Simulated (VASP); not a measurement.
# CdF2: NMR shieldings, part 2 of 4

Wanted: the shieldings and field gradients at the nuclei of CdF2. The cell is of the fluorite type, one of the forms listed for this formula. The start is a cell from a database of measured crystal structures.

VASP 6.6.1, plane waves and PAW; the level of theory is named at each step.

So far. Step 2 (Ground state): The cell has a gap of 3.09 eV on this mesh and a pressure of +6.2 GPa, which holds the misfit of the given cell and coordinates with this functional, and any error of cutoff, mesh and data sets. Spin-orbit coupling is left out, which can shift or reorder these edges.

**3. Shielding tensors**

This step: chemical shifts by linear response (GIPAW), PBE; plane waves and PAW (Cd, F) (VASP 6.6.1).

LCHIMAG computes the induced currents by linear response. It needs tightly converged orbitals and a cutoff well above the default; LEFG adds the field gradients at no cost.

Input file INCAR:

```
SYSTEM = CdF2
PREC = Accurate
ENCUT = 560
EDIFF = 1E-09
NELM = 100
ISMEAR = 0
SIGMA = 0.01
LREAL = .FALSE.
ALGO = Normal
GGA = PE
NBANDS = 19
LWAVE = .FALSE.
LCHARG = .FALSE.
KPAR = 4
LCHIMAG = .TRUE.
LEFG = .TRUE.
DQ = 0.001
ICHIBARE = 1
LNMR_SYM_RED = .TRUE.
```

Input file POSCAR:

```
CdF2
1.0
    0.0000000000      2.6940000000      2.6940000000
    2.6940000000      0.0000000000      2.6940000000
    2.6940000000      2.6940000000      0.0000000000
Cd F
1 2
Direct
    0.0000000000      0.0000000000      0.0000000000
    0.7500000000      0.7500000000      0.7500000000
    0.2500000000      0.2500000000      0.2500000000
```

Input file KPOINTS:

```
Automatic mesh
0
Gamma
8 8 8
0 0 0
```

The projector-augmented-wave data sets are Cd and F (PBE family, release 64).

On the command line:

```sh
mpirun -np 4 vasp_std
```

What it wrote:

```text
[... set-up lines as in an earlier step ...]
 entering main loop
       N       E                     dE             d eps       ncg     rms          rms(c)
DAV:   1     0.207213264230E+03    0.20721E+03   -0.16388E+04  1126   0.148E+03
DAV:   2    -0.324353454005E+01   -0.21046E+03   -0.20353E+03  1212   0.369E+02
DAV:   3    -0.125220159351E+02   -0.92785E+01   -0.92477E+01  1218   0.844E+01
DAV:   4    -0.125664384451E+02   -0.44423E-01   -0.44418E-01  1180   0.591E+00
DAV:   5    -0.125665993454E+02   -0.16090E-03   -0.16090E-03  1204   0.329E-01    0.103E+01
DAV:   6    -0.108293631881E+02    0.17372E+01   -0.43551E+00  1375   0.393E+01    0.740E+00
DAV:   7    -0.108753383509E+02   -0.45975E-01   -0.89781E-01  1117   0.900E+00    0.427E+00
DAV:   8    -0.108687973284E+02    0.65410E-02   -0.14600E-01  1120   0.372E+00    0.717E-01
DAV:   9    -0.108596242284E+02    0.91731E-02   -0.37138E-02  1309   0.242E+00    0.886E-02
DAV:  10    -0.108602077349E+02   -0.58351E-03   -0.31003E-03  1144   0.637E-01    0.120E-01
DAV:  11    -0.108603029367E+02   -0.95202E-04   -0.13911E-04  1180   0.130E-01    0.385E-02
DAV:  12    -0.108603264895E+02   -0.23553E-04   -0.45204E-05  1117   0.602E-02    0.189E-02
DAV:  13    -0.108603285081E+02   -0.20186E-05   -0.73034E-06  1144   0.226E-02    0.319E-03
DAV:  14    -0.108603282806E+02    0.22757E-06   -0.53612E-07  1174   0.930E-03    0.953E-04
DAV:  15    -0.108603283138E+02   -0.33251E-07   -0.76726E-08  1207   0.264E-03    0.347E-04
DAV:  16    -0.108603283182E+02   -0.43415E-08   -0.20416E-09  1074   0.485E-04    0.115E-04
DAV:  17    -0.108603283221E+02   -0.39549E-08   -0.10612E-10   668   0.166E-04    0.412E-05
DAV:  18    -0.108603283229E+02   -0.74260E-09   -0.19952E-11   599   0.407E-05
ion   1
     0.0000000     0.0000000     0.0000000     0.0000000     0.0000000    -0.0000000
     0.0000561     0.0000000     0.0000000     0.0000000     0.0000000    -0.0000000
     0.0000772     0.0000000     0.0000000     0.0000000     0.0000000    -0.0000000
     0.0001064     0.0000000     0.0000000     0.0000000     0.0000000    -0.0000000
     0.0001465     0.0000000     0.0000000     0.0000000     0.0000000    -0.0000000

     0.0000000     0.0000000     0.0000000     0.0000000     0.0000000    -0.0000000
     0.0000561     0.0000000     0.0000000     0.0000000     0.0000000    -0.0000000
     0.0000772     0.0000000     0.0000000     0.0000000     0.0000000    -0.0000000
     0.0001064     0.0000000     0.0000000     0.0000000     0.0000000    -0.0000000
     0.0001465     0.0000000     0.0000000     0.0000000     0.0000000    -0.0000000

ion   2
     0.0000000     0.0000000     0.0000000     0.0000000    -0.0000000    -0.0000000
     0.0000310     0.0000000     0.0000000     0.0000000    -0.0000000    -0.0000000
     0.0000427     0.0000000     0.0000000     0.0000000    -0.0000000    -0.0000000
     0.0000588     0.0000000     0.0000000     0.0000000    -0.0000000    -0.0000000
     0.0000810     0.0000000     0.0000000     0.0000000    -0.0000000    -0.0000000

     0.0000000     0.0000000     0.0000000     0.0000000    -0.0000000    -0.0000000
     0.0000310     0.0000000     0.0000000     0.0000000    -0.0000000    -0.0000000
     0.0000427     0.0000000     0.0000000     0.0000000    -0.0000000    -0.0000000
     0.0000588     0.0000000     0.0000000     0.0000000    -0.0000000    -0.0000000
     0.0000810     0.0000000     0.0000000     0.0000000    -0.0000000    -0.0000000

ion   3
     0.0000000     0.0000000     0.0000000     0.0000000     0.0000000    -0.0000000
     0.0000310     0.0000000     0.0000000     0.0000000     0.0000000    -0.0000000
     0.0000427     0.0000000     0.0000000     0.0000000     0.0000000    -0.0000000
     0.0000588     0.0000000     0.0000000     0.0000000     0.0000000    -0.0000000
     0.0000810     0.0000000     0.0000000     0.0000000     0.0000000    -0.0000000

     0.0000000     0.0000000     0.0000000     0.0000000     0.0000000    -0.0000000
     0.0000310     0.0000000     0.0000000     0.0000000     0.0000000    -0.0000000
     0.0000427     0.0000000     0.0000000     0.0000000     0.0000000    -0.0000000
     0.0000588     0.0000000     0.0000000     0.0000000     0.0000000    -0.0000000
     0.0000810     0.0000000     0.0000000     0.0000000     0.0000000    -0.0000000

   1 F= -.10860328E+02 E0= -.10860328E+02  d E =-.254064E-29
DAV:   1    -0.180141113715E+03   -0.18014E+03    0.00000E+00     0   0.000E+00
DAV:   2    -0.180141113715E+03    0.00000E+00    0.00000E+00     0   0.000E+00
BDIR= 1  IDIR= 2  IQ= -1
DAV:   1    -0.360277518882E+03   -0.36028E+03   -0.33639E-02  1159   0.126E+00
DAV:   2    -0.360277600076E+03   -0.81194E-04   -0.81194E-04  1141   0.214E-01
DAV:   3    -0.360277600198E+03   -0.12184E-06   -0.12186E-06  1231   0.995E-03
DAV:   4    -0.360277600198E+03   -0.43246E-09   -0.36781E-09  1166   0.491E-04
       N       E                     dE             d eps       ncg     rms
RMM:   1    -0.955018368659E+02   -0.95502E+02   -0.93047E+01  1762   0.612E+01
RMM:   2    -0.972843592488E+02   -0.17825E+01   -0.51342E+00  2060   0.884E+00
RMM:   3    -0.973868009215E+02   -0.10244E+00   -0.12468E-01  2066   0.119E+00
RMM:   4    -0.973919173528E+02   -0.51164E-02   -0.13096E-02  2107   0.259E-01
RMM:   5    -0.973922567542E+02   -0.33940E-03   -0.41504E-04  2084   0.518E-02
RMM:   6    -0.973922761537E+02   -0.19399E-04   -0.52971E-05  1998   0.136E-02
RMM:   7    -0.973922781716E+02   -0.20180E-05   -0.26274E-06  1732   0.320E-03
RMM:   8    -0.973922782984E+02   -0.12680E-06   -0.34869E-07  1542   0.874E-04
RMM:   9    -0.973922783105E+02   -0.12114E-07   -0.22739E-08  1217   0.239E-04
RMM:  10    -0.973922783115E+02   -0.91578E-09   -0.18351E-09  1013   0.911E-05
BDIR= 1  IDIR= 2  IQ=  0
DAV:   1    -0.360282266072E+03   -0.36028E+03   -0.28616E-12   566   0.246E-05
DAV:   2    -0.360282266072E+03    0.16598E-10   -0.15809E-12   557   0.775E-06
       N       E                     dE             d eps       ncg     rms
RMM:   1    -0.955185636120E+02   -0.95519E+02   -0.93124E+01  1760   0.612E+01
RMM:   2    -0.973070204999E+02   -0.17885E+01   -0.51565E+00  2057   0.885E+00
RMM:   3    -0.974101486175E+02   -0.10313E+00   -0.12529E-01  2068   0.119E+00
RMM:   4    -0.974152977958E+02   -0.51492E-02   -0.13188E-02  2081   0.260E-01
RMM:   5    -0.974156390133E+02   -0.34122E-03   -0.41599E-04  2069   0.518E-02
RMM:   6    -0.974156585147E+02   -0.19501E-04   -0.53246E-05  1919   0.134E-02
RMM:   7    -0.974156605488E+02   -0.20341E-05   -0.26253E-06  1596   0.318E-03
RMM:   8    -0.974156606760E+02   -0.12725E-06   -0.35327E-07  1432   0.871E-04
[...]
RLQ:  10    -0.533815943975E+01   -0.12374E-09   -0.20828E-10   634   0.630E-05
BDIR= 3  IDIR= 1  IQ= -1
DAV:   1    -0.360283301398E+03   -0.36028E+03   -0.34167E-02  1177   0.126E+00
DAV:   2    -0.360283386612E+03   -0.85214E-04   -0.85214E-04  1126   0.221E-01
DAV:   3    -0.360283386740E+03   -0.12710E-06   -0.12707E-06  1230   0.103E-02
DAV:   4    -0.360283386740E+03   -0.33015E-09   -0.40933E-09  1165   0.514E-04
       N       E                     dE             d eps       ncg     rms
RMM:   1    -0.965753984113E+02   -0.96575E+02   -0.96424E+01  1838   0.611E+01
RMM:   2    -0.989094351603E+02   -0.23340E+01   -0.69934E+00  2097   0.997E+00
RMM:   3    -0.990328018240E+02   -0.12337E+00   -0.14735E-01  2103   0.147E+00
RMM:   4    -0.990387585311E+02   -0.59567E-02   -0.14835E-02  2159   0.327E-01
RMM:   5    -0.990391328149E+02   -0.37428E-03   -0.50985E-04  2136   0.666E-02
RMM:   6    -0.990391571915E+02   -0.24377E-04   -0.54351E-05  2085   0.172E-02
RMM:   7    -0.990391598677E+02   -0.26761E-05   -0.46225E-06  1875   0.436E-03
RMM:   8    -0.990391601269E+02   -0.25919E-06   -0.53373E-07  1748   0.124E-03
RMM:   9    -0.990391601597E+02   -0.32862E-07   -0.60611E-08  1382   0.357E-04
RMM:  10    -0.990391601633E+02   -0.35962E-08   -0.70366E-09  1132   0.135E-04
RMM:  11    -0.990391601638E+02   -0.48298E-09   -0.90494E-10  1026   0.728E-05
BDIR= 3  IDIR= 1  IQ=  0
DAV:   1    -0.360282266072E+03   -0.36028E+03   -0.28831E-12   566   0.246E-05
DAV:   2    -0.360282266072E+03    0.88676E-11   -0.11729E-12   557   0.775E-06
       N       E                     dE             d eps       ncg     rms
RMM:   1    -0.965835495654E+02   -0.96584E+02   -0.96438E+01  1837   0.611E+01
RMM:   2    -0.989202278772E+02   -0.23367E+01   -0.70053E+00  2095   0.997E+00
RMM:   3    -0.990438215245E+02   -0.12359E+00   -0.14763E-01  2099   0.147E+00
RMM:   4    -0.990498001834E+02   -0.59787E-02   -0.14922E-02  2143   0.327E-01
RMM:   5    -0.990501732422E+02   -0.37306E-03   -0.51031E-04  2103   0.661E-02
RMM:   6    -0.990501974510E+02   -0.24209E-04   -0.53402E-05  2026   0.169E-02
RMM:   7    -0.990502001314E+02   -0.26805E-05   -0.46612E-06  1788   0.436E-03
RMM:   8    -0.990502003930E+02   -0.26156E-06   -0.53940E-07  1678   0.124E-03
RMM:   9    -0.990502004261E+02   -0.33053E-07   -0.61057E-08  1337   0.357E-04
RMM:  10    -0.990502004297E+02   -0.36169E-08   -0.70723E-09  1080   0.135E-04
RMM:  11    -0.990502004302E+02   -0.48550E-09   -0.91155E-10   956   0.730E-05
BDIR= 3  IDIR= 1  IQ=  1
DAV:   1    -0.360281177546E+03   -0.36028E+03   -0.34179E-02  1174   0.126E+00
DAV:   2    -0.360281262773E+03   -0.85228E-04   -0.85228E-04  1126   0.221E-01
DAV:   3    -0.360281262899E+03   -0.12608E-06   -0.12602E-06  1238   0.103E-02
DAV:   4    -0.360281262900E+03   -0.34225E-09   -0.38994E-09  1168   0.500E-04
       N       E                     dE             d eps       ncg     rms
RMM:   1    -0.965895865312E+02   -0.96590E+02   -0.96465E+01  1837   0.611E+01
RMM:   2    -0.989301897020E+02   -0.23406E+01   -0.70191E+00  2095   0.997E+00
RMM:   3    -0.990541169686E+02   -0.12393E+00   -0.14800E-01  2098   0.148E+00
RMM:   4    -0.990601184710E+02   -0.60015E-02   -0.14987E-02  2161   0.327E-01
RMM:   5    -0.990604930977E+02   -0.37463E-03   -0.51350E-04  2136   0.663E-02
RMM:   6    -0.990605174548E+02   -0.24357E-04   -0.53762E-05  2083   0.170E-02
RMM:   7    -0.990605201547E+02   -0.26999E-05   -0.47098E-06  1872   0.439E-03
RMM:   8    -0.990605204190E+02   -0.26431E-06   -0.54608E-07  1739   0.125E-03
RMM:   9    -0.990605204524E+02   -0.33344E-07   -0.61717E-08  1375   0.359E-04
RMM:  10    -0.990605204560E+02   -0.36535E-08   -0.71604E-09  1131   0.136E-04
RMM:  11    -0.990605204565E+02   -0.48952E-09   -0.92110E-10  1007   0.732E-05
BDIR= 3  IDIR= 2  IQ= -1
DAV:   1    -0.360277518882E+03   -0.36028E+03   -0.33639E-02  1159   0.126E+00
DAV:   2    -0.360277600076E+03   -0.81194E-04   -0.81194E-04  1141   0.214E-01
DAV:   3    -0.360277600198E+03   -0.12197E-06   -0.12186E-06  1231   0.995E-03
DAV:   4    -0.360277600198E+03   -0.30434E-09   -0.36780E-09  1166   0.491E-04
       N       E                     dE             d eps       ncg     rms
RMM:   1    -0.977636614659E+02   -0.97764E+02   -0.10218E+02  1799   0.615E+01
RMM:   2    -0.100274426789E+03   -0.25108E+01   -0.75034E+00  2061   0.995E+00
RMM:   3    -0.100429432102E+03   -0.15501E+00   -0.19658E-01  2062   0.151E+00
RMM:   4    -0.100436405720E+03   -0.69736E-02   -0.16918E-02  2129   0.328E-01
RMM:   5    -0.100436789111E+03   -0.38339E-03   -0.46114E-04  2093   0.649E-02
RMM:   6    -0.100436808717E+03   -0.19606E-04   -0.53538E-05  2044   0.161E-02
RMM:   7    -0.100436810621E+03   -0.19041E-05   -0.23294E-06  1800   0.370E-03
RMM:   8    -0.100436810732E+03   -0.11016E-06   -0.30441E-07  1684   0.988E-04
RMM:   9    -0.100436810743E+03   -0.11209E-07   -0.16383E-08  1319   0.249E-04
RMM:  10    -0.100436810744E+03   -0.81269E-09   -0.18756E-09  1060   0.965E-05
BDIR= 3  IDIR= 2  IQ=  0
DAV:   1    -0.360282266072E+03   -0.36028E+03   -0.29111E-12   566   0.246E-05
DAV:   2    -0.360282266072E+03    0.96634E-11   -0.13385E-12   557   0.775E-06
       N       E                     dE             d eps       ncg     rms
RMM:   1    -0.977453182529E+02   -0.97745E+02   -0.10212E+02  1800   0.615E+01
RMM:   2    -0.100248134232E+03   -0.25028E+01   -0.74764E+00  2064   0.995E+00
RMM:   3    -0.100402142035E+03   -0.15401E+00   -0.19526E-01  2065   0.151E+00
RMM:   4    -0.100409063502E+03   -0.69215E-02   -0.16795E-02  2116   0.328E-01
RMM:   5    -0.100409444390E+03   -0.38089E-03   -0.45713E-04  2076   0.647E-02
RMM:   6    -0.100409463797E+03   -0.19406E-04   -0.53024E-05  1995   0.160E-02
RMM:   7    -0.100409465677E+03   -0.18805E-05   -0.22886E-06  1726   0.368E-03
RMM:   8    -0.100409465784E+03   -0.10702E-06   -0.29576E-07  1630   0.974E-04
RMM:   9    -0.100409465795E+03   -0.10910E-07   -0.15864E-08  1285   0.244E-04
RMM:  10    -0.100409465796E+03   -0.78225E-09   -0.18097E-09  1028   0.950E-05
BDIR= 3  IDIR= 2  IQ=  1
DAV:   1    -0.360286870422E+03   -0.36029E+03   -0.33624E-02  1162   0.126E+00
DAV:   2    -0.360286951644E+03   -0.81223E-04   -0.81223E-04  1138   0.214E-01
DAV:   3    -0.360286951767E+03   -0.12265E-06   -0.12267E-06  1228   0.996E-03
DAV:   4    -0.360286951768E+03   -0.43144E-09   -0.37824E-09  1157   0.501E-04
       N       E                     dE             d eps       ncg     rms
RMM:   1    -0.977269424314E+02   -0.97727E+02   -0.10203E+02  1801   0.615E+01
RMM:   2    -0.100221331901E+03   -0.24944E+01   -0.74469E+00  2067   0.994E+00
RMM:   3    -0.100374208985E+03   -0.15288E+00   -0.19387E-01  2069   0.151E+00
RMM:   4    -0.100381076119E+03   -0.68671E-02   -0.16664E-02  2130   0.327E-01
RMM:   5    -0.100381454094E+03   -0.37798E-03   -0.45260E-04  2097   0.644E-02
RMM:   6    -0.100381473324E+03   -0.19229E-04   -0.52561E-05  2035   0.160E-02
RMM:   7    -0.100381475182E+03   -0.18582E-05   -0.22475E-06  1814   0.367E-03
RMM:   8    -0.100381475286E+03   -0.10433E-06   -0.28774E-07  1682   0.969E-04
RMM:   9    -0.100381475297E+03   -0.10679E-07   -0.15475E-08  1322   0.243E-04
RMM:  10    -0.100381475298E+03   -0.76213E-09   -0.17626E-09  1066   0.949E-05
       N       E                     dE             d eps       ncg     rms
RLQ:   1    -0.485315349709E+01   -0.48532E+01   -0.12512E+01  1444   0.336E+01
RLQ:   2    -0.502942778418E+01   -0.17627E+00   -0.32658E-01  1835   0.202E+00
RLQ:   3    -0.503546350055E+01   -0.60357E-02   -0.78883E-03  1798   0.284E-01
RLQ:   4    -0.503575392071E+01   -0.29042E-03   -0.63554E-04  1824   0.556E-02
RLQ:   5    -0.503577584028E+01   -0.21920E-04   -0.32262E-05  1674   0.126E-02
RLQ:   6    -0.503577729483E+01   -0.14545E-05   -0.30702E-06  1324   0.310E-03
RLQ:   7    -0.503577746217E+01   -0.16734E-06   -0.25835E-07  1128   0.822E-04
RLQ:   8    -0.503577747553E+01   -0.13359E-07   -0.29188E-08   905   0.242E-04
RLQ:   9    -0.503577747702E+01   -0.14963E-08   -0.24892E-09   727   0.955E-05
RLQ:  10    -0.503577747716E+01   -0.13398E-09   -0.25168E-10   621   0.585E-05
```

The job ended after 3.3 min (4 MPI ranks of AMD EPYC 7R43, shared host; peak memory 1 GiB).

OUTCAR, selected parts (step 3):

```text
The static configuration has the point symmetry O_h .

 Found     29 irreducible k-points:

   k-points           NKPTS =     29   k-points in BZ     NKDIM =     29   number of bands    NBANDS=     19

   dimension x,y,z NGX =    30 NGY =   30 NGZ =   30
   dimension x,y,z NGXF=    60 NGYF=   60 NGZF=   60

   ENCUT  =  560.0 eV  41.16 Ry    6.42 a.u.   7.35  7.35  7.35*2*pi/ulx,y,z

   NELECT =      26.0000    total number of electrons

  Total        1.5095999      1.5095999      1.5095999     -0.0000000      0.0000000     -0.0000000
  in kB       61.8514202     61.8514202     61.8514202     -0.0000000      0.0000000     -0.0000000
  external PRESSURE =      61.8514202 kB  Pullay stress =       0.0000000 kB

  energy-cutoff  :      560.00
  volume of cell :       39.10
      direct lattice vectors                 reciprocal lattice vectors
     0.000000000  2.694000000  2.694000000    -0.185597624  0.185597624  0.185597624
     2.694000000  0.000000000  2.694000000     0.185597624 -0.185597624  0.185597624
     2.694000000  2.694000000  0.000000000     0.185597624  0.185597624 -0.185597624

 POSITION                                       TOTAL-FORCE (eV/Angst)
 -----------------------------------------------------------------------------------
      0.00000      0.00000      0.00000         0.000000      0.000000     -0.000000
      4.04100      4.04100      4.04100         0.000000      0.000000      0.000000
      1.34700      1.34700      1.34700        -0.000000     -0.000000     -0.000000
 -----------------------------------------------------------------------------------
    total drift:                                0.000000     -0.000000      0.000000

 Electric field gradients after diagonalization (V/A^2)
 (convention: |V_zz| > |V_xx| > |V_yy|)
----------------------------------------------------------------------
 ion       V_xx      V_yy      V_zz     asymmetry (V_yy - V_xx)/ V_zz
----------------------------------------------------------------------
   1      -0.001    -0.001     0.003       0.000
   2       0.004     0.004    -0.008       0.000
   3       0.004     0.004    -0.008       0.000
----------------------------------------------------------------------

  ORBITAL MAGNETIC SUSCEPTIBILITY, excluding core contribution
 -------------------------------------------------------------
  Approximate magnetic susceptibility, pGv (10^-6 cm^3/mole)
     1        -26.798566          0.000000          0.000000
     2         -0.000000        -26.798566         -0.000000
     3         -0.000000         -0.000000        -26.798566
 -------------------------------------------------------------
  Approximate magnetic susceptibility, vGv (10^-6 cm^3/mole)
     1        -24.834382          0.000000         -0.000000
     2          0.000000        -24.834382         -0.000000
     3          0.000000          0.000000        -24.834382

  CSA tensor (J. Mason, Solid State Nucl. Magn. Reson. 2, 285 (1993))
  for chemical shielding  (including the isotropic core contribution)

  BDIR labels direction of applied magnetic field (i.e. B0)
  For BDIR==1, B0 along x-axis, etc.
  Induced field listed along cartesian directions for each BDIR
 ------------------------------------------------------------------------------------------
                 EXCLUDING G=0 CONTRIBUTION              INCLUDING G=0 CONTRIBUTION
 ------------------------------------------------------------------------------------------
  ion  BDIR            X           Y           Z                X           Y           Z
          (   iso_shield        span        skew ) (   iso_shield        span        skew )
 ------------------------------------------------------------------------------------------
    1     1    3952.2806      0.0000      0.0000        3964.8792     -0.0000      0.0000
          2       0.0000   3952.2806      0.0000           0.0000   3964.8792      0.0000
          3       0.0000      0.0000   3952.2806           0.0000      0.0000   3964.8792
          (    3952.2806      0.0000      0.0000 ) (    3964.8792      0.0000      0.0000 )

    2     1     334.5865      0.0000     -0.0000         347.1850      0.0000     -0.0000
          2       0.0000    334.5865      0.0000           0.0000    347.1850      0.0000
          3      -0.0000      0.0000    334.5865          -0.0000      0.0000    347.1850
          (     334.5865      0.0000      0.0000 ) (     347.1850      0.0000      0.0000 )

    3     1     334.5865      0.0000     -0.0000         347.1850      0.0000     -0.0000
          2       0.0000    334.5865      0.0000           0.0000    347.1850      0.0000
          3       0.0000      0.0000    334.5865           0.0000      0.0000    347.1850
          (     334.5865      0.0000      0.0000 ) (     347.1850      0.0000      0.0000 )
 ------------------------------------------------------------------------------------------

[... 3 parts as in an earlier step ...]

[... 2 further parts left out ...]
```

Numbers from this step:

```
Fermi energy      : -1.236 eV
pressure          : 6.185 GPa
gap on the k-mesh : 3.068 eV
```

Valence and core; the G = 0 term is that of a spherical sample. NMR shielding, by row:

```
atom  isotropic shielding (ppm)  span (ppm)  skew  isotropic shielding without the G = 0 term (ppm)
 Cd1                       3965           0     -                                              3952
  F2                      347.2           0     -                                             334.6
  F3                      347.2           0     -                                             334.6
```

Electric field gradients, by row:

```
atom  Vxx (V/Å²)  Vyy (V/Å²)  Vzz (V/Å²)  asymmetry
 Cd1      -0.001      -0.001       0.003          -
  F2       0.004       0.004      -0.008          -
  F3       0.004       0.004      -0.008          -
```

(Continued in part 3 of 4.)

[Lines on the potential files, build, host, timing and source positions are cut from VASP's logs without a mark.]

[Logs are printed without paths, hosts, clocks, repeated set-up lines and the standing remarks that a program may print on its own settings, such as how far it seeks lower states.]

[Hosts, paths, dates, database ids (printed as entryN), source tags and the programs' standing remarks are cut or masked in the printed files.]
